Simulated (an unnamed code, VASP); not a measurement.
**Cross-check of MnAs between VASP and the unnamed code**

Wanted: the spread between two codes on one cell, functional and k mesh. The cell comes out of the VASP series on this material, whose earlier steps may have relaxed, scaled or displaced it; both programs get it as it stands.

Calculated with the unnamed code; plane waves, with VASP 6.6.1 beside it; relaxation of cell and atoms at PBEsol, DFT+U.

### Step 1. The starting structure

The structure is hexagonal, space group P6_3/mmc (No. 194). The conventional cell has a = 3.790 Å, b = 3.790 Å, c = 5.936 Å, α = 90.00°, β = 90.00°, γ = 120.00°. As has 6 Mn at 2.64 Å nearest. Nearest to Mn lie 6 As at 2.64 Å. Farther neighbours are not listed.

As a file:

```
As Mn
1.0
     3.78952    0.00000    0.00000
    -1.89476    3.28182    0.00000
     0.00000    0.00000    5.93595
As Mn
2 2
Direct
  0.33333 0.66667 0.25000
  0.66667 0.33333 0.75000
  0.00000 0.00000 0.50000
  0.00000 0.00000 0.00000
```

### Step 2. VASP: relaxation of cell and atoms, PBEsol, DFT+U

The relaxed volume is the usual yardstick between codes: its relative difference is about their pressure difference at one cell divided by the bulk modulus.

Lines of VASP's logs that name or quote its potential files are left out.

INCAR

```
SYSTEM = MnAs
PREC = Accurate
ENCUT = 450
EDIFF = 1E-06
NELM = 100
ISMEAR = 1
SIGMA = 0.15
LREAL = .FALSE.
ALGO = Normal
GGA = PS
NBANDS = 31
ISPIN = 2
MAGMOM = 0 0 4 4
LDAU = .TRUE.
LDAUTYPE = 2
LDAUL = -1 2
LDAUU = 0 3.9
LDAUJ = 0 0
LDAUPRINT = 1
LASPH = .TRUE.
LMAXMIX = 4
LORBIT = 11
LWAVE = .FALSE.
LCHARG = .FALSE.
KPAR = 8
IBRION = 2
NSW = 50
ISIF = 3
EDIFFG = -0.006
```

POSCAR

```
MnAs
1.0
    3.7895232652      0.0000000000      0.0000000000
   -1.8947616326      3.2818234158      0.0000000000
    0.0000000000      0.0000000000      5.9359493834
As Mn
2 2
Direct
    0.3333333333      0.6666666667      0.2500000000
    0.6666666667      0.3333333333      0.7500000000
    0.0000000000      0.0000000000      0.5000000000
    0.0000000000      0.0000000000      0.0000000000
```

KPOINTS

```
Automatic mesh
0
Gamma
12 12 6
0 0 0
```

PAW data sets: As and Mn_pv (PBE family, release 64).

Launch:

```console
$ mpirun -np 8 vasp_std
```

Numbers of over 12 decimals in the logs are rounded to 6 here.

What it wrote:

```text
[banner, memory and clock lines left out]
running    8 mpi-ranks, on    1 nodes
 distrk:  each k-point on    1 cores,    8 groups
 distr:  one band on    1 cores,    1 groups

 POSCAR found type information on POSCAR AsMn
 POSCAR found :  2 types and       4 ions
|                                                                             |
|           W    W    AA    RRRRR   N    N  II  N    N   GGGG   !!!           |
|           W    W   A  A   R    R  NN   N  II  NN   N  G    G  !!!           |
|           W    W  A    A  R    R  N N  N  II  N N  N  G       !!!           |
|           W WW W  AAAAAA  RRRRR   N  N N  II  N  N N  G  GGG   !            |
|           WW  WW  A    A  R   R   N   NN  II  N   NN  G    G                |
|           W    W  A    A  R    R  N    N  II  N    N   GGGG   !!!           |
|                                                                             |
|     For optimal performance we recommend to set                             |
|       NCORE = 2 up to number-of-cores-per-socket                            |
|     NCORE specifies how many cores store one orbital (NPAR=cpu/NCORE).      |
|     This setting can greatly improve the performance of VASP for DFT.       |
|     The default, NCORE=1 might be grossly inefficient on modern             |
|     multi-core architectures or massively parallel machines. Do your        |
|     Unfortunately you need to use the default for GW and RPA                |
|     calculations (for HF NCORE is supported but not extensively tested      |
|     yet).                                                                   |
|                                                                             |

|                                                                             |
|               ----> ADVICE to this user running VASP <----                  |
|                                                                             |
|     You enforced a specific xc type in the INCAR file but a different       |
|     [... a line on the potential file left out ...]
|     I HOPE YOU KNOW WHAT YOU ARE DOING!                                     |
|                                                                             |

 LDA part: xc-table for (Slater+PW92), standard interpolation
 POSCAR, INCAR and KPOINTS ok, starting setup
 FFT: planning ... GRIDC
 FFT: planning ... GRID_SOFT
 FFT: planning ... GRID
 WAVECAR not read
 entering main loop
       N       E                     dE             d eps       ncg     rms          rms(c)
DAV:   1     0.320507652141E+03    0.32051E+03   -0.18038E+04 10176   0.111E+03
DAV:   2    -0.819080718569E+01   -0.32870E+03   -0.31253E+03  9669   0.336E+02
DAV:   3    -0.261204758748E+02   -0.17930E+02   -0.17593E+02 11230   0.866E+01
DAV:   4    -0.264169957126E+02   -0.29652E+00   -0.29600E+00 10040   0.109E+01
DAV:   5    -0.264208113649E+02   -0.38157E-02   -0.38156E-02 11127   0.136E+00    0.154E+01
DAV:   6    -0.264613164657E+02   -0.40505E-01   -0.20935E+01 10187   0.495E+01    0.203E+01
DAV:   7    -0.259820581780E+02    0.47926E+00   -0.37815E+00 10201   0.206E+01    0.770E+00
DAV:   8    -0.260085181990E+02   -0.26460E-01   -0.31009E-01 10972   0.479E+00    0.415E+00
DAV:   9    -0.259925536416E+02    0.15965E-01   -0.72229E-02 10639   0.212E+00    0.126E+00
DAV:  10    -0.260029512640E+02   -0.10398E-01   -0.21815E-02 10856   0.150E+00    0.312E-01
DAV:  11    -0.260038993668E+02   -0.94810E-03   -0.20745E-03 10061   0.349E-01    0.135E-01
DAV:  12    -0.260039373743E+02   -0.38008E-04   -0.11383E-04 10716   0.858E-02    0.524E-02
DAV:  13    -0.260039548547E+02   -0.17480E-04   -0.60445E-05 10729   0.458E-02    0.273E-02
DAV:  14    -0.260039598032E+02   -0.49485E-05   -0.59556E-06 10292   0.214E-02    0.113E-02
DAV:  15    -0.260039588744E+02    0.92874E-06   -0.18408E-06  8028   0.105E-02
   1 F= -.26003959E+02 E0= -.26003755E+02  d E =-.260040E+02  mag=     8.0377
 curvature:   0.00 expect dE= 0.000E+00 dE for cont linesearch  0.000E+00
 trial: gam= 0.00000 g(F)=  0.997E-47 g(S)=  0.284E-04 ort = 0.000E+00 (trialstep = 0.100E+01)
 search vector abs. value=  0.284E-04
 bond charge predicted
       N       E                     dE             d eps       ncg     rms          rms(c)
DAV:   1    -0.260043951159E+02   -0.43531E-03   -0.62933E-03 10544   0.826E-01    0.205E-01
DAV:   2    -0.260040049544E+02    0.39016E-03   -0.16178E-03 10502   0.494E-01    0.205E-01
DAV:   3    -0.260039840237E+02    0.20931E-04   -0.66252E-05 10222   0.912E-02    0.357E-02
DAV:   4    -0.260039690011E+02    0.15023E-04   -0.25487E-05 10822   0.367E-02    0.206E-02
DAV:   5    -0.260039651212E+02    0.38799E-05   -0.13260E-05 10194   0.247E-02    0.798E-03
DAV:   6    -0.260039653817E+02   -0.26052E-06   -0.63775E-07  5202   0.574E-03
   2 F= -.26003965E+02 E0= -.26003754E+02  d E =-.650727E-05  mag=     8.0381
 trial-energy change:   -0.000007  1 .order   -0.000005   -0.000028    0.000019
 step:   0.6012(harm=  0.6012)  dis= 0.00000  next Energy=   -26.003967 (dE=-0.853E-05)
 bond charge predicted
       N       E                     dE             d eps       ncg     rms          rms(c)
DAV:   1    -0.260040340331E+02   -0.68912E-04   -0.98448E-04 10537   0.326E-01    0.807E-02
DAV:   2    -0.260039752383E+02    0.58795E-04   -0.25691E-04 10523   0.197E-01    0.807E-02
DAV:   3    -0.260039709461E+02    0.42923E-05   -0.10706E-05 10222   0.367E-02    0.143E-02
DAV:   4    -0.260039680958E+02    0.28503E-05   -0.39239E-06 10422   0.145E-02    0.823E-03
DAV:   5    -0.260039670886E+02    0.10072E-05   -0.20511E-06  8038   0.970E-03    0.302E-03
DAV:   6    -0.260039669074E+02    0.18119E-06   -0.12655E-07  4775   0.265E-03
   3 F= -.26003967E+02 E0= -.26003759E+02  d E =-.803300E-05  mag=     8.0379
 curvature:  -0.30 expect dE=-0.954E-06 dE for cont linesearch -0.481E-06
 trial: gam=-0.12553 g(F)=  0.262E-46 g(S)=  0.317E-05 ort = 0.673E-05 (trialstep = 0.920E+00)
 search vector abs. value=  0.193E-05
 reached required accuracy - stopping structural energy minimisation
```

OUTCAR, selected parts (step 2):

```text
ion  position               nearest neighbor table
   1  0.333  0.667  0.250-   3 2.64   4 2.64   3 2.64   4 2.64   3 2.64   4 2.64
   2  0.667  0.333  0.750-   3 2.64   4 2.64   3 2.64   4 2.64   3 2.64   4 2.64
   3  0.000  0.000  0.500-   1 2.64   2 2.64   1 2.64   2 2.64   2 2.64   1 2.64   4 2.97   4 2.97

  LATTYP: Found a hexagonal cell.
 ALAT       =     3.7895232652
 C/A-ratio  =     1.5664105926

 Subroutine GETGRP returns: Found 24 space group operations
 (whereof 12 operations were pure point group operations)

The static configuration has the point symmetry D_3d.
 The point group associated with its full space group is D_6h.

 Found     76 irreducible k-points:

   k-points           NKPTS =     76   k-points in BZ     NKDIM =     76   number of bands    NBANDS=     31

   dimension x,y,z NGX =    28 NGY =   28 NGZ =   42
   dimension x,y,z NGXF=    56 NGYF=   56 NGZF=   84

   ENCUT  =  450.0 eV  33.07 Ry    5.75 a.u.   6.55  6.55 10.27*2*pi/ulx,y,z

   NELECT =      36.0000    total number of electrons

 k-points in reciprocal lattice and weights: Automatic mesh
   0.00000000  0.00000000  0.00000000       0.001
   0.08333333  0.00000000  0.00000000       0.007
   0.16666667  0.00000000  0.00000000       0.007
   0.25000000  0.00000000  0.00000000       0.007
   0.33333333  0.00000000  0.00000000       0.007
   0.41666667  0.00000000  0.00000000       0.007
   0.50000000  0.00000000  0.00000000       0.003
   0.08333333  0.08333333  0.00000000       0.007
   0.16666667  0.08333333  0.00000000       0.014
[...]
0.33333333  0.25000000  0.50000000       0.014
   0.33333333  0.33333333  0.50000000       0.002

atom =   3  type =  2  l = 2

 onsite density matrix

spin component  1

[...]
0.0676 -0.0000 -0.0000 -0.0576 -0.0000
 -0.0000  0.1068  0.0000  0.0000 -0.0576
 -0.0000  0.0000  0.0462  0.0000 -0.0000
 -0.0576  0.0000  0.0000  0.1068 -0.0000
 -0.0000 -0.0576 -0.0000 -0.0000  0.0676

 occupancies and eigenvectors

  o =  0.0263  v =  0.0000  0.0000  0.0000  0.0000  0.0000  0.0000  0.5824  0.0000  0.0000  0.8129      0.0000  0.0000  0.0000  0.0000  0.0000  0.0000  0.0000  0.0000  0.0000  0.0000
  o =  0.0263  v =  0.0000  0.0000  0.0000  0.0000  0.0000  0.8129 -0.0000 -0.0000  0.5824 -0.0000      0.0000  0.0000  0.0000  0.0000  0.0000  0.0000  0.0000  0.0000  0.0000  0.0000
  o =  0.0462  v =  0.0000  0.0000  0.0000  0.0000  0.0000  0.0000  0.0000 -1.0000  0.0000  0.0000      0.0000  0.0000  0.0000  0.0000  0.0000  0.0000  0.0000  0.0000  0.0000  0.0000
  o =  0.1480  v =  0.0000  0.0000  0.0000  0.0000  0.0000  0.0000  0.8129  0.0000 -0.0000 -0.5824      0.0000  0.0000  0.0000  0.0000  0.0000  0.0000  0.0000  0.0000  0.0000  0.0000
  o =  0.1480  v =  0.0000  0.0000  0.0000  0.0000  0.0000 -0.5824  0.0000  0.0000  0.8129 -0.0000      0.0000  0.0000  0.0000  0.0000  0.0000  0.0000  0.0000  0.0000  0.0000  0.0000
  o =  0.8849  v = -0.0000 -0.8226  0.0000  0.0000  0.5686  0.0000  0.0000  0.0000  0.0000  0.0000      0.0000  0.0000  0.0000  0.0000  0.0000  0.0000  0.0000  0.0000  0.0000  0.0000
  o =  0.8849  v =  0.5686 -0.0000  0.0000 -0.8226  0.0000  0.0000  0.0000  0.0000  0.0000  0.0000      0.0000  0.0000  0.0000  0.0000  0.0000  0.0000  0.0000  0.0000  0.0000  0.0000
  o =  0.9224  v =  0.0000  0.0000  1.0000  0.0000  0.0000  0.0000  0.0000  0.0000  0.0000  0.0000      0.0000  0.0000  0.0000  0.0000  0.0000  0.0000  0.0000  0.0000  0.0000  0.0000
  o =  0.9231  v = -0.0000  0.5686 -0.0000 -0.0000  0.8226  0.0000  0.0000  0.0000  0.0000  0.0000      0.0000  0.0000  0.0000  0.0000  0.0000  0.0000  0.0000  0.0000  0.0000  0.0000
  o =  0.9231  v =  0.8226  0.0000 -0.0000  0.5686  0.0000  0.0000  0.0000  0.0000  0.0000  0.0000      0.0000  0.0000  0.0000  0.0000  0.0000  0.0000  0.0000  0.0000  0.0000  0.0000

 average (electrostatic) potential at core
       1 -48.1456       2 -48.1456       3 -69.0400       4 -69.0400

 E-fermi :   5.9958

 spin component 1
 k-point     1 :       0.0000    0.0000    0.0000
  band No.  band energies     occupation
    ...
     15       1.2375      1.00000
     16       1.2375      1.00000
     17       1.7794      1.00000
     18       1.7794      1.00000
     19       2.9988      1.00000
     20       6.5602     -0.00000
     21       6.5602     -0.00000
     22       7.2700     -0.00000
     23       7.9026     -0.00000
     24       7.9026     -0.00000
    ...

 k-point     2 :       0.0833    0.0000    0.0000
  band No.  band energies     occupation
    ...
     16       1.2591      1.00000
     17       1.7564      1.00000
     18       1.7775      1.00000
     19       2.9954      1.00000
     20       5.8332      1.03179
     21       6.3250     -0.00405
     22       7.2936     -0.00000
     23       7.3218     -0.00000
     24       7.9571     -0.00000
     25      10.1296      0.00000
    ...

 k-point     3 :       0.1667    0.0000    0.0000
  band No.  band energies     occupation
    ...
     17       1.7022      1.00000
     18       1.7720      1.00000
     19       2.9861      1.00000
     20       4.5629      1.00000
     21       5.7950      1.03375
     22       6.3102     -0.00579
     23       7.4005     -0.00000
     24       8.0357     -0.00000
     25      10.6210      0.00000
     26      11.4195      0.00000
    ...

 k-point     4 :       0.2500    0.0000    0.0000
  band No.  band energies     occupation
    ...
     18       1.7648      1.00000
     19       2.9703      1.00000
     20       3.4354      1.00000
     21       5.1937      1.00000
     22       5.3187      1.00000
     23       7.2736     -0.00000
     24       8.0823     -0.00000
     25      10.3785      0.00000
     26      11.2917      0.00000
     27      11.3407      0.00000
    ...

 k-point     5 :       0.3333    0.0000    0.0000
  band No.  band energies     occupation
    ...
     18       1.7583      1.00000
     19       2.6896      1.00000
     20       2.9418      1.00000
     21       4.4138      1.00000
     22       4.6501      1.00000
     23       6.7401     -0.00000
     24       8.1041     -0.00000
     25      10.0887      0.00000
     26      10.7956      0.00000
     27      10.8346      0.00000
    ...

 k-point     6 :       0.4167    0.0000    0.0000
  band No.  band energies     occupation
    ...
     18       1.7546      1.00000
     19       2.3004      1.00000
     20       2.8866      1.00000
     21       3.7021      1.00000
     22       4.2593      1.00000
     23       6.0564      0.18706
     24       8.1130     -0.00000
     25       9.9533      0.00000
     26      10.3394      0.00000
     27      10.8082      0.00000
    ...

  Total       -0.0040646     -0.0040646      0.0151675      0.0000000     -0.0000000     -0.0000000
  in kB       -0.0881679     -0.0881679      0.3290081      0.0000000     -0.0000000     -0.0000000
  external PRESSURE =       0.0508907 kB  Pullay stress =       0.0000000 kB

  energy-cutoff  :      450.00
  volume of cell :       73.86
      direct lattice vectors                 reciprocal lattice vectors
     3.789906920  0.000000000  0.000000000     0.263858723  0.152338905  0.000000000
    -1.894953460  3.282155670  0.000000000     0.000000000  0.304677809  0.000000000
     0.000000000 -0.000000000  5.937855946     0.000000000 -0.000000000  0.168410957

 POSITION                                       TOTAL-FORCE (eV/Angst)
 -----------------------------------------------------------------------------------
     -0.00000      2.18810      1.48446         0.000000     -0.000000      0.000000
      1.89495      1.09405      4.45339        -0.000000      0.000000      0.000000
      0.00000     -0.00000      2.96893         0.000000      0.000000      0.000000
      0.00000      0.00000      0.00000         0.000000     -0.000000      0.000000
 -----------------------------------------------------------------------------------
    total drift:                               -0.000000      0.000000      0.000000

  FREE ENERGIE OF THE ION-ELECTRON SYSTEM (eV)
  ---------------------------------------------------
  free  energy   TOTEN  =       -26.0039669074 eV

  energy  without entropy=      -26.0033419287  energy(sigma->0) =      -26.00375858

 reached required accuracy - stopping structural energy minimisation

 total charge
# of ion       s       p       d       tot
------------------------------------------
    1        1.244   1.528   0.030   2.802
    2        1.244   1.528   0.030   2.802
    3        0.280   6.234   4.913  11.427
    4        0.280   6.234   4.913  11.427
--------------------------------------------------
tot          3.048  15.523   9.886  28.457

 magnetization (x)
# of ion       s       p       d       tot
------------------------------------------
    1        0.016  -0.252   0.008  -0.227
    2        0.016  -0.252   0.008  -0.227
    3        0.045   0.031   4.135   4.211
    4        0.045   0.031   4.135   4.211
--------------------------------------------------
tot          0.121  -0.441   8.286   7.967

[... 6 further parts left out ...]
```

The magnetic state follows from one typed start and may not be the lowest. A U on the itinerant d states of such a compound is hard to justify; it moves the bands at the Fermi level and favours large moments.

(Part 1 of 2 ends here.)

[Lines on the potential files, build, host, timing and source positions are cut from VASP's logs without a mark.]

[Logs are printed without paths, hosts, clocks, repeated set-up lines and the standing remarks that a program may print on its own settings, such as how far it seeks lower states.]

[Hosts, paths, dates, database ids (printed as entryN), source tags and the programs' standing remarks are cut or masked in the printed files.]
